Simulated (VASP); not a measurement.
Wanted: the native input for a VASP 6.6.1 run.

| Property | Result |
| --- | --- |
| Task | single point |
| Functional | r2SCAN |
| Potentials or basis | VASP PAW PBE potentials, release 64 (Y_sv, Mg) |
| Cutoff | 520 eV |
| k mesh | 3 × 3 × 4 |
| Occupations | gaussian, width 0.1 eV |
| Spin | no spin polarisation |
| Dipole correction | no |
| Further INCAR settings | ALGO = Normal; EDIFF = 1e-07; NBANDS = 22 |

YMg7:

```xyz
8
Lattice="6.5861 0.0000 0.0000 -3.2930 5.7037 0.0000 0.0000 0.0000 5.1544" Properties=species:S:1:pos:R:3 pbc="T T T"
Y     0.0000    0.0000    0.0000
Mg   -1.6050    2.8758    0.0000
Mg    0.0000    5.6557    0.0000
Mg    1.6050    2.8758    0.0000
Mg   -1.6165    4.7357    2.5772
Mg    0.0000    1.9359    2.5772
Mg    1.6165    4.7357    2.5772
Mg    3.2930    1.9012    2.5772
```

The input as run:

POSCAR

```
YMg7
1.0
    6.5860638596      0.0000000000      0.0000000000
   -3.2930319298      5.7036986133      0.0000000000
    0.0000000000      0.0000000000      5.1544430500
Y Mg
1 7
Direct
    0.0000000000      0.0000000000      0.0000000000
    0.0084132500      0.5042066200      0.0000000000
    0.4957933800      0.9915867500      0.0000000000
    0.4957933800      0.5042066200      0.0000000000
    0.1697076400      0.8302923600      0.5000000000
    0.1697076400      0.3394152800      0.5000000000
    0.6605847200      0.8302923600      0.5000000000
    0.6666666700      0.3333333300      0.5000000000
```

INCAR.step1

```
ALGO     = Normal         # electronic algorithm
EDIFF    = 1E-4           # SCF threshold, eV
ENCUT    = 520            # plane-wave cutoff, eV
GGA      = PE             # functional
ISMEAR   = 0              # smearing method
LASPH    = True           # aspherical terms in the spheres
LCHARG   = False          # write CHGCAR
LREAL    = False          # projectors in reciprocal space
LWAVE    = True           # write WAVECAR
NBANDS   = 22             # bands
NELM     = 100            # most SCF steps
PREC     = Accurate       # precision mode
SIGMA    = 0.1            # smearing width, eV
```

INCAR.step2

```
ALGO     = Normal         # electronic algorithm
EDIFF    = 1E-7           # SCF threshold, eV
ENCUT    = 520            # plane-wave cutoff, eV
ISIF     = 2              # what is computed and relaxed
ISMEAR   = 0              # smearing method
ISTART   = 1            
LASPH    = True           # aspherical terms in the spheres
LCHARG   = True           # write CHGCAR
LELF     = True           # ELF
LMIXTAU  = True         
LREAL    = False          # projectors in reciprocal space
LVHAR    = True         
LWAVE    = False          # write WAVECAR
METAGGA  = R2SCAN         # meta-GGA
NBANDS   = 22             # bands
NELM     = 100            # most SCF steps
PREC     = Accurate       # precision mode
SIGMA    = 0.1            # smearing width, eV
```

KPOINTS

```
k-points
0
Gamma
  3 3 4
```

Potentials or basis: VASP PAW PBE potentials, release 64 (Y_sv, Mg).

The run is started by

```sh
$ cat potpaw_PBE.64/Y_sv/POTCAR potpaw_PBE.64/Mg/POTCAR > POTCAR
$ cp INCAR.step1 INCAR
$ mpirun -np 1 vasp_std > vasp.out
$ cp INCAR.step2 INCAR
$ mpirun -np 1 vasp_std > vasp.out
```

It gave:

```json
{
  "Pressure": "-0.2 GPa",
  "Largest force": "0.043 eV/Å"
}
```

Caveat: the k points lie up to 0.37 Å⁻¹ apart; the PAW data sets were made with another functional, which shifts forces and pressure a little.

Wall time 4.3 min on 1 thread of Intel Xeon 6975P-C (shared host), peak memory 0.36 GiB.
